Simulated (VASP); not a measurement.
# Al3Ag (Pm-3m) in VASP: single point with PBEsol

Aim: the single point of Al3Ag with PBEsol.

Everything below comes from runs of VASP 6.6.1. Logs are shortened: lines on timing, memory, paths and dates and some standing lists are left out, and cuts for length are marked.

**1. The cell of the first run**

The structure is cubic, space group Pm-3m (No. 221). Conventional cell: a = 4.082 Å, b = 4.082 Å, c = 4.082 Å, α = 90.00°, β = 90.00°, γ = 90.00°. Al (site symmetry 4/mmm) has 8 Al at 2.89 Å and 4 Ag at 2.89 Å within 3.8 Å. Within 3.8 Å of Ag (site symmetry m-3m) lie 12 Al at 2.89 Å.

**2. Single point, PBEsol**

INCAR

```
SYSTEM = Al3Ag
PREC = Accurate
ENCUT = 500
EDIFF = 1E-6
ISMEAR = 1
SIGMA = 0.05
LREAL = .FALSE.
LASPH = .TRUE.
NELM = 120
ALGO = Normal
ISIF = 2
LWAVE = .FALSE.
LCHARG = .FALSE.
GGA = PS
NBANDS = 18
GGA_COMPAT = .FALSE.
```

KPOINTS

```
regular mesh
0
G
  4 4 4
  0 0 0
```

POSCAR

```
Al3Ag
1.0
    4.0815130000      0.0000000000      0.0000000000
    0.0000000000      4.0815130000      0.0000000000
    0.0000000000      0.0000000000      4.0815130000
Al Ag
3 1
Direct
    0.0000000000      0.5000000000      0.5000000000
    0.5000000000      0.0000000000      0.5000000000
    0.5000000000      0.5000000000      0.0000000000
    0.0000000000      0.0000000000      0.0000000000
```

Potentials or basis: VASP PAW PBE potentials, release 64 (Al, Ag).

Started as:

```console
> cat potpaw_PBE.64/Al/POTCAR potpaw_PBE.64/Ag/POTCAR > POTCAR
> mpirun -np 1 vasp_std > vasp.out
```

OUTCAR:

```text
SYSTEM = Al3Ag
   PREC = Accurate
   ENCUT = 500
   EDIFF = 1E-6
   ISMEAR = 1
   LREAL = .FALSE.
   LASPH = .TRUE.
   NELM = 120
   ISIF = 2
   GGA = PS

 ion  position               nearest neighbor table
   1  0.000  0.500  0.500-   2 2.89   3 2.89   4 2.89   3 2.89   4 2.89   2 2.89   4 2.89   4 2.89
                             2 2.89   3 2.89   3 2.89   2 2.89
   2  0.500  0.000  0.500-   1 2.89   3 2.89   4 2.89   3 2.89   4 2.89   1 2.89   3 2.89   3 2.89
                             1 2.89   4 2.89   4 2.89   1 2.89
   3  0.500  0.500  0.000-   1 2.89   2 2.89   4 2.89   1 2.89   2 2.89   2 2.89   4 2.89   2 2.89
                             1 2.89   4 2.89   1 2.89   4 2.89
   4  0.000  0.000  0.000-   1 2.89   2 2.89   3 2.89   1 2.89   2 2.89   1 2.89   3 2.89   1 2.89
                             2 2.89   3 2.89   2 2.89   3 2.89

  LATTYP: Found a simple cubic cell.
 ALAT       =     4.0815130000

  Lattice vectors:

 A1 = (   4.0815130000,   0.0000000000,   0.0000000000)
 A2 = (   0.0000000000,   4.0815130000,   0.0000000000)
 A3 = (   0.0000000000,   0.0000000000,   4.0815130000)

Analysis of symmetry for initial positions (statically):
=====================================================================
 Subroutine PRICEL returns:
 Original cell was already a primitive cell.

 Routine SETGRP: Setting up the symmetry group for a
 simple cubic supercell.

 Subroutine GETGRP returns: Found 48 space group operations
 (whereof 48 operations were pure point group operations)
 out of a pool of 48 trial point group operations.

The static configuration has the point symmetry O_h .

Analysis of symmetry for dynamics (positions and initial velocities):
=====================================================================
 Subroutine PRICEL returns:
 Original cell was already a primitive cell.

 Routine SETGRP: Setting up the symmetry group for a
 simple cubic supercell.

 Subroutine GETGRP returns: Found 48 space group operations
 (whereof 48 operations were pure point group operations)
 out of a pool of 48 trial point group operations.

The dynamic configuration has the point symmetry O_h .

 Subroutine INISYM returns: Found 48 space group operations
 (whereof 48 operations are pure point group operations),
 and found     1 'primitive' translations

----------------------------------------------------------------------------------------

                                     Primitive cell

  volume of cell :      67.9929

  direct lattice vectors                    reciprocal lattice vectors
     4.081513000  0.000000000  0.000000000     0.245007182  0.000000000  0.000000000
     0.000000000  4.081513000  0.000000000     0.000000000  0.245007182  0.000000000
     0.000000000  0.000000000  4.081513000     0.000000000  0.000000000  0.245007182

  length of vectors
     4.081513000  4.081513000  4.081513000     0.245007182  0.245007182  0.245007182

  position of ions in fractional coordinates (direct lattice)
     0.000000000  0.500000000  0.500000000
     0.500000000  0.000000000  0.500000000
     0.500000000  0.500000000  0.000000000
     0.000000000  0.000000000  0.000000000

  ion indices of the primitive-cell ions
   primitive index   ion index
                 1           1
                 2           2
                 3           3
                 4           4

----------------------------------------------------------------------------------------

 KPOINTS: regular mesh

Automatic generation of k-mesh.
 Grid dimensions read from file:
 generate k-points for:    4    4    4

 Generating k-lattice:

  Cartesian coordinates                     Fractional coordinates (reciprocal lattice)
     0.061251796  0.000000000  0.000000000     0.250000000  0.000000000  0.000000000
     0.000000000  0.061251796  0.000000000     0.000000000  0.250000000  0.000000000
     0.000000000  0.000000000  0.061251796     0.000000000  0.000000000  0.250000000

  Length of vectors
     0.061251796  0.061251796  0.061251796

  Shift w.r.t. Gamma in fractional coordinates (k-lattice)
     0.000000000  0.000000000  0.000000000

 Subroutine IBZKPT returns following result:
 ===========================================

 Found     10 irreducible k-points:

 Following reciprocal coordinates:
            Coordinates               Weight
  0.000000  0.000000  0.000000      1.000000
  0.250000  0.000000  0.000000      6.000000
  0.500000  0.000000  0.000000      3.000000
  0.250000  0.250000  0.000000     12.000000
  0.500000  0.250000  0.000000     12.000000
  0.500000  0.500000  0.000000      3.000000
  0.250000  0.250000  0.250000      8.000000
  0.500000  0.250000  0.250000     12.000000
  0.500000  0.500000  0.250000      6.000000
  0.500000  0.500000  0.500000      1.000000
   k-points           NKPTS =     10   k-points in BZ     NKDIM =     10   number of bands    NBANDS=     18
   number of dos      NEDOS =    301   number of ions     NIONS =      4
   total plane-waves  NPLWV =  27000
   dimension x,y,z NGX =    30 NGY =   30 NGZ =   30
   dimension x,y,z NGXF=    60 NGYF=   60 NGZF=   60
   ions per type =               3   1
   NGX,Y,Z   is equivalent  to a cutoff of  12.22, 12.22, 12.22 a.u.
   NGXF,Y,Z  is equivalent  to a cutoff of  24.44, 24.44, 24.44 a.u.
 SYSTEM =  Al3Ag
   PREC   = accura    normal or accurate (medium, high low for compatibility)
   ISTART =      0    job   : 0-new  1-cont  2-samecut
   ICHARG =      2    charge: 1-file 2-atom 10-const
   ISPIN  =      1    spin polarized calculation?
   LNONCOLLINEAR =      F non collinear calculations
   LSORBIT =      F    spin-orbit coupling
   LASPH  =      T    aspherical Exc in radial PAW
   ENCUT  =  500.0 eV  36.75 Ry    6.06 a.u.   7.44  7.44  7.44*2*pi/ulx,y,z
   NELM   =    120;   NELMIN=  2; NELMDL= -5     # of ELM steps
   EDIFF  = 0.1E-05   stopping-criterion for ELM
   LREAL  =      F    real-space projection
[... 7 lines left out ...]
   TEBEG  =    0.0;   TEEND  =   0.0 temperature during run
   PSTRESS=    0.0 pullay stress
   NELECT =      20.0000    total number of electrons
   NUPDOWN=      -1.0000    fix difference up-down
   EMIN   =  10.00;   EMAX   =-10.00  energy-range for DOS
   EFERMI =   0.00;   METHOD = LEGACY
   ISMEAR =     1;   SIGMA  =   0.05  broadening in eV -4-tet -1-fermi 0-gaus
   EFERMI_NEDOS =   21; number of points for ismear=-14 and -15
   IALGO  =     38    algorithm
   IMIX   =      4    mixing-type and parameters
     AMIX     =   0.40;   BMIX     =  1.00
     AMIX_MAG =   1.60;   BMIX_MAG =  1.00
  volume/ion in A,a.u.               =      17.00       114.71
  Fermi-wavevector in a.u.,A,eV,Ry     =   1.088755  2.057449 16.128186  1.185388
  Thomas-Fermi vector in A             =   2.224944
   LORBIT       =      0    0 simple, 1 ext, 2 COOP (PROOUT), +10 PAW based schemes
   GGA     = PS    functional components
   LHFCALC =     F    Hartree Fock is set to
   AEXX    =    0.0000 exact exchange contribution
   IVDW    =     0    specifies the selected vdW correction
   LEPSILON=     F    determine dielectric tensor
   LRPA    =     F    only Hartree local field effects (RPA)
 non-spin polarized calculation
 Methfessel and Paxton  Order N= 1 SIGMA  =   0.05
  energy-cutoff  :      500.00
  volume of cell :       67.99
 maximum number of plane-waves:      1750
 NGX is ok and might be reduce to    30
   NGX = 15   NGY = 15   NGZ = 15

 number of electron      19.9999999 magnetization

 Free energy of the ion-electron system (eV)
  ---------------------------------------------------
  ext. energy  EPLUGINS =         0.00000000
  ---------------------------------------------------
  free energy    TOTEN  =       -15.15398347 eV

  energy without entropy =      -15.15464863  energy(sigma->0) =      -15.15420519

 E-fermi :   8.4394     XC(G=0): -10.7256

 val. band max:        8.4192185937   @ k =   0.2500   0.0000   0.0000
 cond. band min:       8.4650995686   @ k =   0.0000   0.0000   0.0000
 fundamental gap:      0.0458809748
 Fermi energy:         8.4393736033

 k-point     1 :       0.0000    0.0000    0.0000
  band No.  band energies     occupation
      1      -2.4582      2.00000
      2       2.0005      2.00000
      3       2.0005      2.00000
      4       2.6924      2.00000
      5       2.6924      2.00000
      6       2.6924      2.00000
[... 10 lines left out ...]
     17      15.1211      0.00000
     18      15.1211      0.00000

 k-point     2 :       0.2500    0.0000    0.0000
  band No.  band energies     occupation
      1      -1.8927      2.00000
      2       1.6951      2.00000
      3       2.0897      2.00000
      4       2.4955      2.00000
      5       2.4955      2.00000
      6       2.7096      2.00000
[... 10 lines left out ...]
     17      14.8279      0.00000
     18      14.8279      0.00000

 k-point     3 :       0.5000    0.0000    0.0000
  band No.  band energies     occupation
      1      -0.4237      2.00000
      2      -0.0965      2.00000
      3       2.1830      2.00000
      4       2.3329      2.00000
      5       2.3329      2.00000
      6       2.7269      2.00000
[... 10 lines left out ...]
     17      16.2298      0.00000
     18      16.2299      0.00000

 k-point     4 :       0.2500    0.2500    0.0000
  band No.  band energies     occupation
      1      -1.3460      2.00000
      2       1.7963      2.00000
      3       1.9731      2.00000
      4       2.3492      2.00000
      5       2.5059      2.00000
      6       2.5675      2.00000
[... 81 lines left out ...]
      4       2.4152      2.00000
      5       2.4212      2.00000
      6       2.7868      2.00000
[... 10 lines left out ...]
     17      15.6707      0.00000
     18      16.9851      0.00000

 k-point     9 :       0.5000    0.5000    0.2500
  band No.  band energies     occupation
      1       0.9189      2.00000
      2       1.6235      2.00000
      3       1.6235      2.00000
      4       2.3006      2.00000
      5       2.9666      2.00000
      6       3.2670      2.00000
[... 10 lines left out ...]
     17      17.7506      0.00000
     18      18.2878      0.00000

 k-point    10 :       0.5000    0.5000    0.5000
  band No.  band energies     occupation
      1       1.4613      2.00000
      2       1.4613      2.00000
      3       1.4613      2.00000
      4       2.9723      2.00000
      5       2.9723      2.00000
      6       3.5238      2.00000
[... 10 lines left out ...]
     17      19.0621      0.00000
     18      19.0667      0.00000

------------------------ aborting loop because EDIFF is reached ----------------------------------------

  FORCE on cell =-STRESS in cart. coord.  units (eV):
  Direction    XX          YY          ZZ          XY          YZ          ZX
  --------------------------------------------------------------------------------------
  -------------------------------------------------------------------------------------
  Total       -1.4324830     -1.4324830     -1.4324830      0.0000000     -0.0000000      0.0000000
  in kB      -33.7548758    -33.7548758    -33.7548758      0.0000000     -0.0000000      0.0000000
  external PRESSURE =     -33.7548758 kB  Pullay stress =       0.0000000 kB

 VOLUME and BASIS-vectors are now :
 -----------------------------------------------------------------------------
  energy-cutoff  :      500.00
  volume of cell :       67.99
      direct lattice vectors                 reciprocal lattice vectors
     4.081513000  0.000000000  0.000000000     0.245007182  0.000000000  0.000000000
     0.000000000  4.081513000  0.000000000     0.000000000  0.245007182  0.000000000
     0.000000000  0.000000000  4.081513000     0.000000000  0.000000000  0.245007182

 POSITION                                       TOTAL-FORCE (eV/Angst)
 -----------------------------------------------------------------------------------
      0.00000      2.04076      2.04076         0.000000      0.000000      0.000000
      2.04076      0.00000      2.04076         0.000000      0.000000      0.000000
      2.04076      2.04076      0.00000         0.000000      0.000000      0.000000
      0.00000      0.00000      0.00000         0.000000      0.000000      0.000000
 -----------------------------------------------------------------------------------
    total drift:                                0.000000     -0.000000      0.000000

  FREE ENERGIE OF THE ION-ELECTRON SYSTEM (eV)
  ---------------------------------------------------
  free  energy   TOTEN  =       -15.1539834731 eV

  energy  without entropy=      -15.1546486335  energy(sigma->0) =      -15.15420519
```

Wall time 23 s (1 thread of Intel Xeon 8259CL, shared host); peak memory 0.16 GiB.

What came out:

* Free energy: -15.1540 eV
* Pressure: -3.4 GPa
* Band gap on the k mesh: zero (bands 10 and 11 overlap by 3.37 eV)

Levels at points of the mesh, in eV from the Fermi level:
| k point | band 8 | band 9 | band 10 | band 11 | band 12 | band 13 |
| --- | --- | --- | --- | --- | --- | --- |
| (0.00, 0.00, 0.00) | -2.62 | -2.62 | -0.52 | 0.03 | 0.03 | 4.98 |
| (0.50, 0.00, 0.00) | -0.05 | -0.05 | 0.08 | 0.08 | 0.49 | 0.53 |
| (0.50, 0.50, 0.00) | -4.60 | -4.38 | 0.79 | 2.70 | 2.70 | 2.79 |
| (0.50, 0.50, 0.50) | -4.01 | -4.01 | -2.58 | -2.58 | -2.58 | -2.28 |

Caveat: the k points lie up to 0.38 Å⁻¹ apart, too coarse for converged energies and pressures of a metal; the PAW data sets were made with another functional, which shifts forces and pressure a little.
